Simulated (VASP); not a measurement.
# Ti3Nb (Pm-3m) in VASP: a series of runs

Aim: see how the results for Ti3Nb move with the level of theory and the settings. Levels: BLYP, LDA, PBEsol. Tasks: single point.

Program: VASP 6.6.1. These are calculated values, not measurements. Logs are shortened: lines on timing, memory, paths and dates and some standing lists are left out, and cuts for length are marked.

**1. The crystal as given**

It takes space group Pm-3m (No. 221, cubic). The conventional cell has a = 4.133 Å, b = 4.133 Å, c = 4.133 Å, α = 90.00°, β = 90.00°, γ = 90.00°. Ti (site symmetry 4/mmm) is surrounded by 8 Ti at 2.92 Å and 4 Nb at 2.92 Å. Nb (site symmetry m-3m) has 12 Ti at 2.92 Å as nearest neighbours.

The cell comes from a database or a generator and needn't be the stable form of this composition.

**2. Single point, BLYP**

Input file INCAR:

```
SYSTEM = Ti3Nb
PREC = Accurate
ENCUT = 520
EDIFF = 1E-7
ISMEAR = -1
SIGMA = 0.01
LREAL = .False.
LASPH = .True.
NELM = 80
ALGO = Normal
ISIF = 2
LWAVE = .False.
LCHARG = .False.
GGA = B5
ALDAX = 1.0
AGGAX = 1.0
AGGAC = 1.0
ALDAC = 0.0
NBANDS = 32
```

Input file KPOINTS:

```
Automatic mesh
0
Gamma
  3 3 3
  0.5 0.5 0.5
```

Input file POSCAR:

```
Ti3Nb
1.0
    4.1334330000      0.0000000000      0.0000000000
    0.0000000000      4.1334330000      0.0000000000
    0.0000000000      0.0000000000      4.1334330000
Ti Nb
3 1
Direct
    0.0000000000      0.5000000000      0.5000000000
    0.5000000000      0.0000000000      0.5000000000
    0.5000000000      0.5000000000      0.0000000000
    0.0000000000      0.0000000000      0.0000000000
```

Potentials or basis: VASP PAW PBE potentials, release 64 (Ti_sv, Nb_sv).

Started as:

```sh
cat potpaw_PBE.64/Ti_sv/POTCAR potpaw_PBE.64/Nb_sv/POTCAR > POTCAR
mpirun -np 1 vasp_std > vasp.out
```

OUTCAR:

```text
SYSTEM = Ti3Nb
   PREC = Accurate
   ENCUT = 520
   EDIFF = 1E-7
   ISMEAR = -1
   LREAL = .False.
   LASPH = .True.
   NELM = 80
   ISIF = 2
   GGA = B5

 ion  position               nearest neighbor table
   1  0.000  0.500  0.500-   4 2.92   4 2.92   4 2.92   4 2.92
   2  0.500  0.000  0.500-   4 2.92   4 2.92   4 2.92   4 2.92
   3  0.500  0.500  0.000-   4 2.92   4 2.92   4 2.92   4 2.92
   4  0.000  0.000  0.000-   1 2.92   2 2.92   3 2.92   1 2.92   2 2.92   1 2.92   3 2.92   1 2.92
                             2 2.92   3 2.92   2 2.92   3 2.92

  LATTYP: Found a simple cubic cell.
 ALAT       =     4.1334330000

  Lattice vectors:

 A1 = (   4.1334330000,   0.0000000000,   0.0000000000)
 A2 = (   0.0000000000,   4.1334330000,   0.0000000000)
 A3 = (   0.0000000000,   0.0000000000,   4.1334330000)

Analysis of symmetry for initial positions (statically):
=====================================================================
 Subroutine PRICEL returns:
 Original cell was already a primitive cell.

 Routine SETGRP: Setting up the symmetry group for a
 simple cubic supercell.

 Subroutine GETGRP returns: Found 48 space group operations
 (whereof 48 operations were pure point group operations)
 out of a pool of 48 trial point group operations.

The static configuration has the point symmetry O_h .

Analysis of symmetry for dynamics (positions and initial velocities):
=====================================================================
 Subroutine PRICEL returns:
 Original cell was already a primitive cell.

 Routine SETGRP: Setting up the symmetry group for a
 simple cubic supercell.

 Subroutine GETGRP returns: Found 48 space group operations
 (whereof 48 operations were pure point group operations)
 out of a pool of 48 trial point group operations.

The dynamic configuration has the point symmetry O_h .

 Subroutine INISYM returns: Found 48 space group operations
 (whereof 48 operations are pure point group operations),
 and found     1 'primitive' translations

----------------------------------------------------------------------------------------

                                     Primitive cell

  volume of cell :      70.6208

  direct lattice vectors                    reciprocal lattice vectors
     4.133433000  0.000000000  0.000000000     0.241929650  0.000000000  0.000000000
     0.000000000  4.133433000  0.000000000     0.000000000  0.241929650  0.000000000
     0.000000000  0.000000000  4.133433000     0.000000000  0.000000000  0.241929650

  length of vectors
     4.133433000  4.133433000  4.133433000     0.241929650  0.241929650  0.241929650

  position of ions in fractional coordinates (direct lattice)
     0.000000000  0.500000000  0.500000000
     0.500000000  0.000000000  0.500000000
     0.500000000  0.500000000  0.000000000
     0.000000000  0.000000000  0.000000000

  ion indices of the primitive-cell ions
   primitive index   ion index
                 1           1
                 2           2
                 3           3
                 4           4

----------------------------------------------------------------------------------------

 KPOINTS: Automatic mesh

Automatic generation of k-mesh.
 Grid dimensions read from file:
 generate k-points for:    3    3    3

 Generating k-lattice:

  Cartesian coordinates                     Fractional coordinates (reciprocal lattice)
     0.080643217  0.000000000  0.000000000     0.333333333  0.000000000  0.000000000
     0.000000000  0.080643217  0.000000000     0.000000000  0.333333333  0.000000000
     0.000000000  0.000000000  0.080643217     0.000000000  0.000000000  0.333333333

  Length of vectors
     0.080643217  0.080643217  0.080643217

  Shift w.r.t. Gamma in fractional coordinates (k-lattice)
     0.500000000  0.500000000  0.500000000

 Subroutine IBZKPT returns following result:
 ===========================================

 Found      4 irreducible k-points:

 Following reciprocal coordinates:
            Coordinates               Weight
  0.166667  0.166667  0.166667      8.000000
  0.500000  0.166667  0.166667     12.000000
  0.500000  0.500000  0.166667      6.000000
  0.500000  0.500000  0.500000      1.000000
   k-points           NKPTS =      4   k-points in BZ     NKDIM =      4   number of bands    NBANDS=     32
   number of dos      NEDOS =    301   number of ions     NIONS =      4
   total plane-waves  NPLWV =  32768
   dimension x,y,z NGX =    32 NGY =   32 NGZ =   32
   dimension x,y,z NGXF=    64 NGYF=   64 NGZF=   64
   ions per type =               3   1
   NGX,Y,Z   is equivalent  to a cutoff of  12.87, 12.87, 12.87 a.u.
   NGXF,Y,Z  is equivalent  to a cutoff of  25.74, 25.74, 25.74 a.u.
 SYSTEM =  Ti3Nb
   PREC   = accura    normal or accurate (medium, high low for compatibility)
   ISTART =      0    job   : 0-new  1-cont  2-samecut
   ICHARG =      2    charge: 1-file 2-atom 10-const
   ISPIN  =      1    spin polarized calculation?
   LNONCOLLINEAR =      F non collinear calculations
   LSORBIT =      F    spin-orbit coupling
   LASPH  =      T    aspherical Exc in radial PAW
   ENCUT  =  520.0 eV  38.22 Ry    6.18 a.u.   7.69  7.69  7.69*2*pi/ulx,y,z
   NELM   =     80;   NELMIN=  2; NELMDL= -5     # of ELM steps
   EDIFF  = 0.1E-06   stopping-criterion for ELM
   LREAL  =      F    real-space projection
   EDIFFG = 0.1E-05   stopping-criterion for IOM
   NSW    =      0    number of steps for IOM
   IBRION =     -1    ionic relax: 0-MD 1-quasi-New 2-CG
   NFREE  =      0    steps in history (QN), initial steepest desc. (CG)
   ISIF   =      2    stress and relaxation
   ISYM   =      2    0-nonsym 1-usesym 2-fastsym
   POTIM  = 0.5000    time-step for ionic-motion
   TEBEG  =    0.0;   TEEND  =   0.0 temperature during run
   PSTRESS=    0.0 pullay stress
   NELECT =      49.0000    total number of electrons
   NUPDOWN=      -1.0000    fix difference up-down
   EMIN   =  10.00;   EMAX   =-10.00  energy-range for DOS
   EFERMI =   0.00;   METHOD = LEGACY
   ISMEAR =    -1;   SIGMA  =   0.01  broadening in eV -4-tet -1-fermi 0-gaus
   EFERMI_NEDOS =   21; number of points for ismear=-14 and -15
   IALGO  =     38    algorithm
   IMIX   =      4    mixing-type and parameters
     AMIX     =   0.40;   BMIX     =  1.00
     AMIX_MAG =   1.60;   BMIX_MAG =  1.00
  volume/ion in A,a.u.               =      17.66       119.14
  Fermi-wavevector in a.u.,A,eV,Ry     =   1.449314  2.738807 28.579206  2.100512
  Thomas-Fermi vector in A             =   2.567055
   LORBIT       =      0    0 simple, 1 ext, 2 COOP (PROOUT), +10 PAW based schemes
   GGA     = B5    functional components
   LHFCALC =     F    Hartree Fock is set to
   AEXX    =    0.0000 exact exchange contribution
   IVDW    =     0    specifies the selected vdW correction
   LEPSILON=     F    determine dielectric tensor
   LRPA    =     F    only Hartree local field effects (RPA)
 non-spin polarized calculation
  energy-cutoff  :      520.00
  volume of cell :       70.62
 maximum number of plane-waves:      1918
 NGX is ok and might be reduce to    32
   NGX = 15   NGY = 15   NGZ = 15

 number of electron      49.0000003 magnetization

 Free energy of the ion-electron system (eV)
  ---------------------------------------------------
  ext. energy  EPLUGINS =         0.00000000
  ---------------------------------------------------
  free energy    TOTEN  =       -28.81458422 eV

  energy without entropy =      -28.81183883  energy(sigma->0) =      -28.81321153

 E-fermi :   9.4819     XC(G=0): -11.1809

 val. band max:        9.4237552966   @ k =   0.5000   0.1667   0.1667
 cond. band min:       9.4925950963   @ k =   0.5000   0.5000   0.1667
 fundamental gap:      0.0688397996
 Fermi energy:         9.4818683973

 k-point     1 :       0.1667    0.1667    0.1667
  band No.  band energies     occupation
      1     -47.0972      2.00000
      2     -47.0078      2.00000
      3     -47.0078      2.00000
      4     -44.9310      2.00000
      5     -23.7022      2.00000
      6     -23.6277      2.00000
      7     -23.6277      2.00000
      8     -23.4538      2.00000
      9     -23.4538      2.00000
     10     -23.3854      2.00000
     11     -23.3845      2.00000
     12     -23.2786      2.00000
     13     -23.2786      2.00000
     14     -21.1227      2.00000
     15     -21.0886      2.00000
     16     -21.0886      2.00000
     17       4.4072      2.00000
     18       6.8517      2.00000
     19       6.8517      2.00000
     20       7.3692      2.00000
     21       7.6502      2.00000
     22       7.6502      2.00000
     23       7.8078      2.00000
     24       9.5557      0.00124
     25      10.3183      0.00000
     26      10.3183      0.00000
     27      10.5044      0.00000
     28      10.5044      0.00000
     29      10.5110      0.00000
     30      11.7014      0.00000
     31      11.7014      0.00000
     32      11.9613      0.00000

 k-point     2 :       0.5000    0.1667    0.1667
  band No.  band energies     occupation
      1     -47.0659      2.00000
      2     -47.0375      2.00000
      3     -47.0075      2.00000
      4     -44.9324      2.00000
      5     -23.6654      2.00000
      6     -23.5723      2.00000
      7     -23.5697      2.00000
      8     -23.5232      2.00000
      9     -23.4998      2.00000
     10     -23.3938      2.00000
     11     -23.3557      2.00000
     12     -23.3164      2.00000
     13     -23.2980      2.00000
     14     -21.1279      2.00000
     15     -21.1171      2.00000
     16     -21.0957      2.00000
     17       6.1288      2.00000
     18       6.2771      2.00000
     19       7.7546      2.00000
     20       7.9179      2.00000
     21       8.2581      2.00000
     22       8.3758      2.00000
     23       8.6364      2.00000
     24       8.7560      2.00000
     25       9.0139      2.00000
     26       9.4238      1.99403
     27       9.9239      0.00000
     28      10.0474      0.00000
     29      10.8749      0.00000
     30      10.8934      0.00000
     31      11.2459      0.00000
     32      11.3583      0.00000

 k-point     3 :       0.5000    0.5000    0.1667
  band No.  band energies     occupation
      1     -47.0364      2.00000
      2     -47.0364      2.00000
      3     -47.0364      2.00000
      4     -44.9327      2.00000
      5     -23.7095      2.00000
      6     -23.6640      2.00000
      7     -23.5889      2.00000
      8     -23.5889      2.00000
      9     -23.3875      2.00000
     10     -23.3730      2.00000
     11     -23.3730      2.00000
     12     -23.2781      2.00000
     13     -23.2728      2.00000
     14     -21.1137      2.00000
     15     -21.1008      2.00000
     16     -21.1008      2.00000
     17       6.7959      2.00000
     18       7.1398      2.00000
     19       7.1398      2.00000
     20       7.2678      2.00000
     21       8.8454      2.00000
     22       9.1352      2.00000
     23       9.1647      2.00000
     24       9.1647      2.00000
     25       9.4926      0.50979
     26       9.5720      0.00024
     27       9.5720      0.00024
     28       9.6626      0.00000
     29      10.4053      0.00000
     30      10.5874      0.00000
     31      10.5874      0.00000
     32      10.6067      0.00000

 k-point     4 :       0.5000    0.5000    0.5000
  band No.  band energies     occupation
      1     -47.0361      2.00000
      2     -47.0361      2.00000
      3     -47.0361      2.00000
      4     -44.9319      2.00000
      5     -23.8243      2.00000
      6     -23.7032      2.00000
      7     -23.7032      2.00000
      8     -23.7032      2.00000
      9     -23.2776      2.00000
     10     -23.2776      2.00000
     11     -23.2776      2.00000
     12     -23.2724      2.00000
     13     -23.2724      2.00000
     14     -21.0764      2.00000
     15     -21.0764      2.00000
     16     -21.0764      2.00000
     17       6.4073      2.00000
     18       6.4073      2.00000
     19       6.4073      2.00000
     20       6.9157      2.00000
     21       9.7182      0.00000
     22       9.7182      0.00000
     23       9.9653      0.00000
     24       9.9653      0.00000
     25       9.9653      0.00000
     26      10.0680      0.00000
     27      10.0680      0.00000
     28      10.0680      0.00000
     29      10.1773      0.00000
     30      10.6096      0.00000
     31      10.6096      0.00000
     32      10.6096      0.00000

------------------------ aborting loop because EDIFF is reached ----------------------------------------

  FORCE on cell =-STRESS in cart. coord.  units (eV):
  Direction    XX          YY          ZZ          XY          YZ          ZX
  --------------------------------------------------------------------------------------
  -------------------------------------------------------------------------------------
  Total        2.2048900      2.2048900      2.2048900      0.0000000     -0.0000000      0.0000000
  in kB       50.0224312     50.0224312     50.0224312      0.0000000     -0.0000000      0.0000000
  external PRESSURE =      50.0224312 kB  Pullay stress =       0.0000000 kB

 VOLUME and BASIS-vectors are now :
 -----------------------------------------------------------------------------
  energy-cutoff  :      520.00
  volume of cell :       70.62
      direct lattice vectors                 reciprocal lattice vectors
     4.133433000  0.000000000  0.000000000     0.241929650  0.000000000  0.000000000
     0.000000000  4.133433000  0.000000000     0.000000000  0.241929650  0.000000000
     0.000000000  0.000000000  4.133433000     0.000000000  0.000000000  0.241929650

 POSITION                                       TOTAL-FORCE (eV/Angst)
 -----------------------------------------------------------------------------------
      0.00000      2.06672      2.06672         0.000000      0.000000      0.000000
      2.06672      0.00000      2.06672         0.000000      0.000000      0.000000
      2.06672      2.06672      0.00000         0.000000      0.000000      0.000000
      0.00000      0.00000      0.00000         0.000000      0.000000      0.000000
 -----------------------------------------------------------------------------------
    total drift:                                0.000000     -0.000000     -0.000000

  FREE ENERGIE OF THE ION-ELECTRON SYSTEM (eV)
  ---------------------------------------------------
  free  energy   TOTEN  =       -28.8145842218 eV

  energy  without entropy=      -28.8118388291  energy(sigma->0) =      -28.81321153
```

Wall time 30 s (1 thread of Intel Xeon 6975P-C, shared host); peak memory 0.17 GiB.

What came out:

```yaml
Free_energy: -28.8146 eV
Pressure: 5.0 GPa
Band_gap_on_the_k_mesh: none (metal or under the smearing width)
```

Caveat: the k mesh is coarse (spacing up to 0.51 Å⁻¹), so the values aren't converged; the PAW data sets were made with another functional, which shifts forces and pressure a little.

**3. Single point, LDA**

Input file INCAR:

```
SYSTEM = Ti3Nb
ALGO = Normal ; EDIFF = 1E-6
ENCUT = 520 ; ISIF = 2
ISMEAR = -1 ; LASPH = .True.
LCHARG = .True. ; LELF = .True.
LREAL = .False. ; LVHAR = .True.
LWAVE = .False. ; NBANDS = 32
NELM = 100 ; PREC = Accurate
SIGMA = 0.01
```

KPOINTS is that of step 2.

POSCAR is that of step 2.

Potentials or basis: VASP PAW LDA potentials, release 64 (Ti_sv, Nb_sv).

Started as:

```sh
cat potpaw_LDA.64/Ti_sv/POTCAR potpaw_LDA.64/Nb_sv/POTCAR > POTCAR
mpirun -np 1 vasp_std > vasp.out
```

It took 7.3 s on 1 thread of Intel Xeon 6975P-C, shared host; peak memory 0.15 GiB.

Results (log left out):

```yaml
Free_energy: -36.3793 eV
Pressure: -7.5 GPa
Band_gap_on_the_k_mesh: none (metal or under the smearing width)
```

Levels at points of the mesh, in eV from the Fermi level:
```csv
k point,band 21,band 22,band 23,band 24,band 25,band 26
"(0.50, 0.50, 0.50)",0.24,0.24,0.48,0.48,0.48,0.57
```

Caveat: the k mesh is coarse (spacing up to 0.51 Å⁻¹), so the values aren't converged.

(Continued in part 2 of 2.)
